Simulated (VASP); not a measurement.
# Na3In (Fm-3m) in VASP: further runs

Aim: see how the results for Na3In move with the level of theory and the settings. Levels: PBEsol, r2SCAN. Tasks: single point, relaxation of cell and atoms.

Program: VASP 6.6.1. These are calculated values, not measurements. Logs are shortened: lines on timing, memory, paths and dates and some standing lists are left out, and cuts for length are marked.

## Step 1: The cell of the first run

Symmetry: Fm-3m, No. 225, cubic system. The conventional cell has a = 7.763 Å, b = 7.763 Å, c = 7.763 Å, α = 90.00°, β = 90.00°, γ = 90.00°. Na (site symmetry -43m) has 10 Na at 3.36 to 3.88 Å and 4 In at 3.36 Å within 4.4 Å. Na (site symmetry m-3m) has 8 Na at 3.36 Å and 6 In at 3.88 Å within 4.4 Å. Within 4.4 Å of In (site symmetry m-3m) lie 14 Na at 3.36 to 3.88 Å.

## Step 2: Single point, PBEsol

Input file INCAR:

```
SYSTEM = Na3In
PREC = Accurate
ENCUT = 500
EDIFF = 1E-6
ISMEAR = 0
SIGMA = 0.1
LREAL = .FALSE.
LASPH = .TRUE.
NELM = 120
ALGO = Normal
ISIF = 2
LWAVE = .FALSE.
LCHARG = .FALSE.
GGA = PS
NBANDS = 25
GGA_COMPAT = .FALSE.
```

Input file KPOINTS:

```
Automatic mesh
0
G
  10 10 10
  0 0 0
```

Input file POSCAR:

```
Na3In
1.0
    0.0000000000      3.8814057061      3.8814057061
    3.8814057061      0.0000000000      3.8814057061
    3.8814057061      3.8814057061      0.0000000000
Na In
3 1
Direct
    0.2500000000      0.2500000000      0.2500000000
    0.7500000000      0.7500000000      0.7500000000
    0.5000000000      0.5000000000      0.5000000000
    0.0000000000      0.0000000000      0.0000000000
```

Potentials or basis: VASP PAW PBE potentials, release 64 (Na_pv, In_d).

Launch:

```console
> cat potpaw_PBE.64/Na_pv/POTCAR potpaw_PBE.64/In_d/POTCAR > POTCAR
> mpirun -np 1 vasp_std > vasp.out
```

OUTCAR:

```text
SYSTEM = Na3In
   PREC = Accurate
   ENCUT = 500
   EDIFF = 1E-6
   ISMEAR = 0
   LREAL = .FALSE.
   LASPH = .TRUE.
   NELM = 120
   ISIF = 2
   GGA = PS

 ion  position               nearest neighbor table
   1  0.250  0.250  0.250-   4 3.36   4 3.36   4 3.36   4 3.36
   2  0.750  0.750  0.750-   4 3.36   4 3.36   4 3.36   4 3.36
   3  0.500  0.500  0.500-
   4  0.000  0.000  0.000-   2 3.36   2 3.36   2 3.36   1 3.36   2 3.36   1 3.36   1 3.36   1 3.36

  LATTYP: Found a face centered cubic cell.
 ALAT       =     7.7628114122

  Lattice vectors:

 A1 = (   0.0000000000,   3.8814057061,   3.8814057061)
 A2 = (   3.8814057061,   0.0000000000,   3.8814057061)
 A3 = (   3.8814057061,   3.8814057061,   0.0000000000)

Analysis of symmetry for initial positions (statically):
=====================================================================
 Subroutine PRICEL returns:
 Original cell was already a primitive cell.

 Routine SETGRP: Setting up the symmetry group for a
 face centered cubic supercell.

 Subroutine GETGRP returns: Found 48 space group operations
 (whereof 48 operations were pure point group operations)
 out of a pool of 48 trial point group operations.

The static configuration has the point symmetry O_h .

Analysis of symmetry for dynamics (positions and initial velocities):
=====================================================================
 Subroutine PRICEL returns:
 Original cell was already a primitive cell.

 Routine SETGRP: Setting up the symmetry group for a
 face centered cubic supercell.

 Subroutine GETGRP returns: Found 48 space group operations
 (whereof 48 operations were pure point group operations)
 out of a pool of 48 trial point group operations.

The dynamic configuration has the point symmetry O_h .

 Subroutine INISYM returns: Found 48 space group operations
 (whereof 48 operations are pure point group operations),
 and found     1 'primitive' translations

----------------------------------------------------------------------------------------

                                     Primitive cell

  volume of cell :     116.9492

  direct lattice vectors                    reciprocal lattice vectors
     0.000000000  3.881405706  3.881405706    -0.128819309  0.128819309  0.128819309
     3.881405706  0.000000000  3.881405706     0.128819309 -0.128819309  0.128819309
     3.881405706  3.881405706  0.000000000     0.128819309  0.128819309 -0.128819309

  length of vectors
     5.489136591  5.489136591  5.489136591     0.223121588  0.223121588  0.223121588

  position of ions in fractional coordinates (direct lattice)
     0.250000000  0.250000000  0.250000000
     0.750000000  0.750000000  0.750000000
     0.500000000  0.500000000  0.500000000
     0.000000000  0.000000000  0.000000000

  ion indices of the primitive-cell ions
   primitive index   ion index
                 1           1
                 2           2
                 3           3
                 4           4

----------------------------------------------------------------------------------------

 KPOINTS: Automatic mesh

Automatic generation of k-mesh.
 Grid dimensions read from file:
 generate k-points for:   10   10   10

 Generating k-lattice:

  Cartesian coordinates                     Fractional coordinates (reciprocal lattice)
    -0.012881931  0.012881931  0.012881931     0.100000000  0.000000000  0.000000000
     0.012881931 -0.012881931  0.012881931     0.000000000  0.100000000  0.000000000
     0.012881931  0.012881931 -0.012881931     0.000000000  0.000000000  0.100000000

  Length of vectors
     0.022312159  0.022312159  0.022312159

  Shift w.r.t. Gamma in fractional coordinates (k-lattice)
     0.000000000  0.000000000  0.000000000

 Subroutine IBZKPT returns following result:
 ===========================================

 Found     47 irreducible k-points:

 Following reciprocal coordinates:
            Coordinates               Weight
  0.000000  0.000000  0.000000      1.000000
  0.100000  0.000000  0.000000      8.000000
  0.200000  0.000000  0.000000      8.000000
  0.300000  0.000000  0.000000      8.000000
  0.400000  0.000000  0.000000      8.000000
  0.500000  0.000000  0.000000      4.000000
[... 16 lines left out ...]
  0.300000  0.300000  0.000000      6.000000
  0.400000  0.300000  0.000000     24.000000
 [... further k-points ...]
   k-points           NKPTS =     47   k-points in BZ     NKDIM =     47   number of bands    NBANDS=     25
   number of dos      NEDOS =    301   number of ions     NIONS =      4
   total plane-waves  NPLWV =  64000
   dimension x,y,z NGX =    40 NGY =   40 NGZ =   40
   dimension x,y,z NGXF=    80 NGYF=   80 NGZF=   80
   ions per type =               3   1
   NGX,Y,Z   is equivalent  to a cutoff of  12.11, 12.11, 12.11 a.u.
   NGXF,Y,Z  is equivalent  to a cutoff of  24.23, 24.23, 24.23 a.u.
 SYSTEM =  Na3In
   PREC   = accura    normal or accurate (medium, high low for compatibility)
   ISTART =      0    job   : 0-new  1-cont  2-samecut
   ICHARG =      2    charge: 1-file 2-atom 10-const
   ISPIN  =      1    spin polarized calculation?
   LNONCOLLINEAR =      F non collinear calculations
   LSORBIT =      F    spin-orbit coupling
   LASPH  =      T    aspherical Exc in radial PAW
   ENCUT  =  500.0 eV  36.75 Ry    6.06 a.u.  10.01 10.01 10.01*2*pi/ulx,y,z
   NELM   =    120;   NELMIN=  2; NELMDL= -5     # of ELM steps
   EDIFF  = 0.1E-05   stopping-criterion for ELM
   LREAL  =      F    real-space projection
   EDIFFG = 0.1E-04   stopping-criterion for IOM
   NSW    =      0    number of steps for IOM
   IBRION =     -1    ionic relax: 0-MD 1-quasi-New 2-CG
   NFREE  =      0    steps in history (QN), initial steepest desc. (CG)
   ISIF   =      2    stress and relaxation
   ISYM   =      2    0-nonsym 1-usesym 2-fastsym
   POTIM  = 0.5000    time-step for ionic-motion
   TEBEG  =    0.0;   TEEND  =   0.0 temperature during run
   PSTRESS=    0.0 pullay stress
   NELECT =      34.0000    total number of electrons
   NUPDOWN=      -1.0000    fix difference up-down
   EMIN   =  10.00;   EMAX   =-10.00  energy-range for DOS
   EFERMI =   0.00;   METHOD = LEGACY
   ISMEAR =     0;   SIGMA  =   0.10  broadening in eV -4-tet -1-fermi 0-gaus
   EFERMI_NEDOS =   21; number of points for ismear=-14 and -15
   IALGO  =     38    algorithm
   IMIX   =      4    mixing-type and parameters
     AMIX     =   0.40;   BMIX     =  1.00
     AMIX_MAG =   1.60;   BMIX_MAG =  1.00
  volume/ion in A,a.u.               =      29.24       197.30
  Fermi-wavevector in a.u.,A,eV,Ry     =   1.084515  2.049436 16.002793  1.176172
  Thomas-Fermi vector in A             =   2.220607
   LORBIT       =      0    0 simple, 1 ext, 2 COOP (PROOUT), +10 PAW based schemes
   GGA     = PS    functional components
   LHFCALC =     F    Hartree Fock is set to
   AEXX    =    0.0000 exact exchange contribution
   IVDW    =     0    specifies the selected vdW correction
   LEPSILON=     F    determine dielectric tensor
   LRPA    =     F    only Hartree local field effects (RPA)
 non-spin polarized calculation
 Gauss-broadening in eV      SIGMA  =   0.10
  energy-cutoff  :      500.00
  volume of cell :      116.95
 maximum number of plane-waves:      2992
   NGX = 21   NGY = 21   NGZ = 21

 number of electron      34.0000010 magnetization

 Free energy of the ion-electron system (eV)
  ---------------------------------------------------
  ext. energy  EPLUGINS =         0.00000000
  ---------------------------------------------------
  free energy    TOTEN  =        -7.35101256 eV

  energy without entropy =       -7.34031297  energy(sigma->0) =       -7.34566276

 E-fermi :   2.0324     XC(G=0):  -7.8461

 val. band max:        1.9943654366   @ k =   0.5000   0.3000   0.1000
 cond. band min:       2.0572347918   @ k =   0.4000   0.3000   0.0000
 fundamental gap:      0.0628693552
 Fermi energy:         2.0323527982

 k-point     1 :       0.0000    0.0000    0.0000
  band No.  band energies     occupation
      1     -22.5842      2.00000
      2     -22.5842      2.00000
      3     -22.5842      2.00000
      4     -22.1962      2.00000
      5     -22.1962      2.00000
      6     -22.1962      2.00000
[... 17 lines left out ...]
     24       7.2997      0.00000
     25       7.3173      0.00000

 k-point     2 :       0.1000    0.0000    0.0000
  band No.  band energies     occupation
      1     -22.5843      2.00000
      2     -22.5843      2.00000
      3     -22.5843      2.00000
      4     -22.1959      2.00000
      5     -22.1959      2.00000
      6     -22.1958      2.00000
[... 17 lines left out ...]
     24       6.5677      0.00000
     25       7.1639      0.00000

 k-point     3 :       0.2000    0.0000    0.0000
  band No.  band energies     occupation
      1     -22.5844      2.00000
      2     -22.5844      2.00000
      3     -22.5843      2.00000
      4     -22.1950      2.00000
      5     -22.1950      2.00000
      6     -22.1946      2.00000
[... 17 lines left out ...]
     24       6.3984      0.00000
     25       6.8530      0.00000

 k-point     4 :       0.3000    0.0000    0.0000
  band No.  band energies     occupation
      1     -22.5846      2.00000
      2     -22.5846      2.00000
      3     -22.5844      2.00000
      4     -22.1936      2.00000
      5     -22.1936      2.00000
      6     -22.1932      2.00000
[... 17 lines left out ...]
     24       7.0001      0.00000
     25       7.3489      0.00000
[... 477 lines left out ...]
 k-point    22 :      -0.2000    0.2000    0.0000
  band No.  band energies     occupation
      1     -22.5847      2.00000
      2     -22.5846      2.00000
      3     -22.5845      2.00000
      4     -22.1963      2.00000
      5     -22.1919      2.00000
      6     -22.1911      2.00000
[... 17 lines left out ...]
     24       8.0494      0.00000
     25       8.5757      0.00000

 k-point    23 :       0.3000    0.3000    0.0000
  band No.  band energies     occupation
      1     -22.5850      2.00000
      2     -22.5850      2.00000
      3     -22.5839      2.00000
      4     -22.1958      2.00000
      5     -22.1958      2.00000
      6     -22.1942      2.00000
[... 17 lines left out ...]
     24       8.1450      0.00000
     25       8.8529      0.00000

 k-point    24 :       0.4000    0.3000    0.0000
  band No.  band energies     occupation
      1     -22.5852      2.00000
      2     -22.5852      2.00000
      3     -22.5839      2.00000
      4     -22.1963      2.00000
      5     -22.1954      2.00000
      6     -22.1954      2.00000
[... 17 lines left out ...]
     24       8.8410      0.00000
     25       9.2977      0.00000

 [... further k-points ...]

------------------------ aborting loop because EDIFF is reached ----------------------------------------

  FORCE on cell =-STRESS in cart. coord.  units (eV):
  Direction    XX          YY          ZZ          XY          YZ          ZX
  --------------------------------------------------------------------------------------
  -------------------------------------------------------------------------------------
  Total       -0.1227059     -0.1227059     -0.1227059      0.0000000     -0.0000000      0.0000000
  in kB       -1.6810428     -1.6810428     -1.6810428      0.0000000     -0.0000000      0.0000000
  external PRESSURE =      -1.6810428 kB  Pullay stress =       0.0000000 kB

 VOLUME and BASIS-vectors are now :
 -----------------------------------------------------------------------------
  energy-cutoff  :      500.00
  volume of cell :      116.95
      direct lattice vectors                 reciprocal lattice vectors
     0.000000000  3.881405706  3.881405706    -0.128819309  0.128819309  0.128819309
     3.881405706  0.000000000  3.881405706     0.128819309 -0.128819309  0.128819309
     3.881405706  3.881405706  0.000000000     0.128819309  0.128819309 -0.128819309

 POSITION                                       TOTAL-FORCE (eV/Angst)
 -----------------------------------------------------------------------------------
      1.94070      1.94070      1.94070        -0.000000     -0.000000     -0.000000
      5.82211      5.82211      5.82211         0.000000     -0.000000     -0.000000
      3.88141      3.88141      3.88141         0.000000      0.000000      0.000000
      0.00000      0.00000      0.00000         0.000000      0.000000      0.000000
 -----------------------------------------------------------------------------------
    total drift:                               -0.000000      0.000000      0.000000

  FREE ENERGIE OF THE ION-ELECTRON SYSTEM (eV)
  ---------------------------------------------------
  free  energy   TOTEN  =        -7.3510125581 eV

  energy  without entropy=       -7.3403129718  energy(sigma->0) =       -7.34566276
```

Wall time 2 min (1 thread of Intel Xeon 8481C, shared host); peak memory 0.3 GiB.

What came out:

```yaml
Free_energy: -7.3510 eV
Pressure: -0.2 GPa
Band_gap_on_the_k_mesh: zero (bands 17 and 18 overlap by 2.10 eV)
```

Levels at points of the mesh, in eV from the Fermi level:
```csv
k point,band 13,band 14,band 15,band 16,band 17,band 18,band 19,band 20,band 21,band 22
"(0.00, 0.00, 0.00)",-14.25,-14.25,-5.87,1.18,1.18,1.18,1.33,3.44,3.44,3.44
"(0.50, 0.00, 0.00)",-14.25,-14.25,-5.03,-2.33,0.77,0.77,1.91,2.86,2.86,3.98
"(0.50, 0.50, 0.00)",-14.25,-14.25,-4.76,-1.88,-0.20,-0.20,0.52,1.90,6.32,6.32
```

Caveat: the PAW data sets were made with another functional, which shifts forces and pressure a little; spin-orbit coupling is left out, which moves the levels of the heavy elements.

## Step 3: Relaxation of cell and atoms, r2SCAN

This run uses another cell than the first one, of 29.44 Å³/atom.

Input file POSCAR:

```
Na3In
1.0
    0.0000000000      3.8904590000      3.8904590000
    3.8904590000      0.0000000000      3.8904590000
    3.8904590000      3.8904590000      0.0000000000
Na In
3 1
Direct
    0.2500000000      0.2500000000      0.2500000000
    0.7500000000      0.7500000000      0.7500000000
    0.5000000000      0.5000000000      0.5000000000
    0.0000000000      0.0000000000      0.0000000000
```

Input file INCAR.step1:

```
SYSTEM = Na3In
ALGO = Normal
EDIFF = 1E-4
ENCUT = 600
GGA = PE
ISMEAR = 0
LASPH = .TRUE.
LCHARG = .FALSE.
LREAL = .FALSE.
LWAVE = .TRUE.
NELM = 60
PREC = Accurate
SIGMA = 0.1
```

Input file INCAR.step2:

```
SYSTEM = Na3In
ALGO = Normal
EDIFF = 1E-6
EDIFFG = -0.005
ENCUT = 600
IBRION = 2
ISIF = 3
ISMEAR = 0
ISTART = 1
LASPH = .TRUE.
LCHARG = .FALSE.
LMIXTAU = .TRUE.
LREAL = .FALSE.
LWAVE = .FALSE.
METAGGA = R2SCAN
NELM = 60
NSW = 100
PREC = Accurate
SIGMA = 0.1
```

Input file KPOINTS:

```
k-points
0
G
  10 10 10
  0 0 0
```

Potentials or basis: VASP PAW PBE potentials, release 64 (Na_pv, In_d).

Launch:

```console
> cat potpaw_PBE.64/Na_pv/POTCAR potpaw_PBE.64/In_d/POTCAR > POTCAR
> cp INCAR.step1 INCAR
> mpirun -np 1 vasp_std > vasp.out
> cp INCAR.step2 INCAR
> mpirun -np 1 vasp_std > vasp.out
```

OUTCAR:

```text
SYSTEM = Na3In
   EDIFF = 1E-6
   EDIFFG = -0.005
   ENCUT = 600
   IBRION = 2
   ISIF = 3
   ISMEAR = 0
   ISTART = 1
   LASPH = .TRUE.
   LREAL = .FALSE.
   METAGGA = R2SCAN
   NELM = 60
   NSW = 100
   PREC = Accurate

 ion  position               nearest neighbor table
   1  0.250  0.250  0.250-   4 3.37   4 3.37   4 3.37   4 3.37
   2  0.750  0.750  0.750-   4 3.37   4 3.37   4 3.37   4 3.37
   3  0.500  0.500  0.500-
   4  0.000  0.000  0.000-   2 3.37   2 3.37   2 3.37   1 3.37   2 3.37   1 3.37   1 3.37   1 3.37

  LATTYP: Found a face centered cubic cell.
 ALAT       =     7.7809180000

  Lattice vectors:

 A1 = (   0.0000000000,   3.8904590000,   3.8904590000)
 A2 = (   3.8904590000,   0.0000000000,   3.8904590000)
 A3 = (   3.8904590000,   3.8904590000,   0.0000000000)

Analysis of symmetry for initial positions (statically):
=====================================================================
 Subroutine PRICEL returns:
 Original cell was already a primitive cell.

[... 178 lines left out ...]

  FORCE on cell =-STRESS in cart. coord.  units (eV):
  Direction    XX          YY          ZZ          XY          YZ          ZX
  --------------------------------------------------------------------------------------
  -------------------------------------------------------------------------------------
  Total       -0.0956520     -0.0956520     -0.0956520      0.0000000      0.0000000     -0.0000000
  in kB       -1.3012835     -1.3012835     -1.3012835      0.0000000      0.0000000     -0.0000000
  external PRESSURE =      -1.3012835 kB  Pullay stress =       0.0000000 kB
[... 63 lines left out ...]
--------------------------------------- Ionic step        3  -------------------------------------------

 number of electron      33.9999990 magnetization

 Free energy of the ion-electron system (eV)
  ---------------------------------------------------
  ext. energy  EPLUGINS =         0.00000000
  ---------------------------------------------------
  free energy    TOTEN  =       -33.62089164 eV

  energy without entropy =      -33.60938975  energy(sigma->0) =      -33.61514069

 E-fermi :   2.0592     XC(G=0):  -8.3443

 val. band max:        2.0273713571   @ k =   0.5000   0.3000   0.1000
 cond. band min:       2.0592281156   @ k =   0.4000   0.3000   0.0000
 fundamental gap:      0.0318567584
 Fermi energy:         2.0591512746

 k-point     1 :       0.0000    0.0000    0.0000
  band No.  band energies     occupation
      1     -23.8431      2.00000
      2     -23.8428      2.00000
      3     -23.8428      2.00000
      4     -23.3725      2.00000
      5     -23.3722      2.00000
      6     -23.3722      2.00000
[... 565 lines left out ...]
     20       4.8226      0.00000
     21       7.6149      0.00000

 [... further k-points ...]

------------------------ aborting loop because EDIFF is reached ----------------------------------------

  FORCE on cell =-STRESS in cart. coord.  units (eV):
  Direction    XX          YY          ZZ          XY          YZ          ZX
  --------------------------------------------------------------------------------------
  -------------------------------------------------------------------------------------
  Total       -0.0053555     -0.0053555     -0.0053555     -0.0000000      0.0000000     -0.0000000
  in kB       -0.0737567     -0.0737567     -0.0737567     -0.0000000      0.0000000     -0.0000000
  external PRESSURE =      -0.0737567 kB  Pullay stress =       0.0000000 kB
[... 19 lines left out ...]
  FREE ENERGIE OF THE ION-ELECTRON SYSTEM (eV)
  ---------------------------------------------------
  free  energy   TOTEN  =       -33.6208916405 eV

  energy  without entropy=      -33.6093897484  energy(sigma->0) =      -33.61514069

 reached required accuracy - stopping structural energy minimisation
```

Wall time 41 min (1 thread of Oxide Virtual Turin-like, shared host); peak memory 0.41 GiB.

What came out:

```yaml
Free_energy: -33.6209 eV
Relaxed_volume: 29.08 Å³/atom
Relaxed_cell: a = 5.479 Å, b = 5.479 Å, c = 5.479 Å, α = 60.00°, β = 60.00°, γ = 60.00°
Space_group_after_relaxing_to_0.1_Å: Fm-3m (No. 225)
Energy_gained_by_relaxing: 0.2 meV/atom
Ionic_steps: 3
Pressure_after_relaxing: 0.0 GPa
Band_gap_on_the_k_mesh: zero (bands 17 and 18 overlap by 2.13 eV)
```

The path:
```tsv
step	energy change (eV)	largest force (eV/Å)	pressure (GPa)	volume (Å³)
1	0.0000	0.0000	-0.13	117.77
2	-0.0004	0.0000	-0.09	117.36
3	-0.0010	0.0000	-0.01	116.33
```

Final structure:
```xyz
4
Lattice="0.0000 3.8746 3.8746 3.8746 0.0000 3.8746 3.8746 3.8746 0.0000" Properties=species:S:1:pos:R:3 pbc="T T T"
Na    1.9373    1.9373    1.9373
Na    5.8119    5.8119    5.8119
Na    3.8746    3.8746    3.8746
In    0.0000    0.0000    0.0000
```

Caveat: the PAW data sets were made with another functional, which shifts forces and pressure a little; spin-orbit coupling is left out, which moves the levels of the heavy elements.

The gap in the log of VASP goes by the Fermi energy; the results here count the filled bands.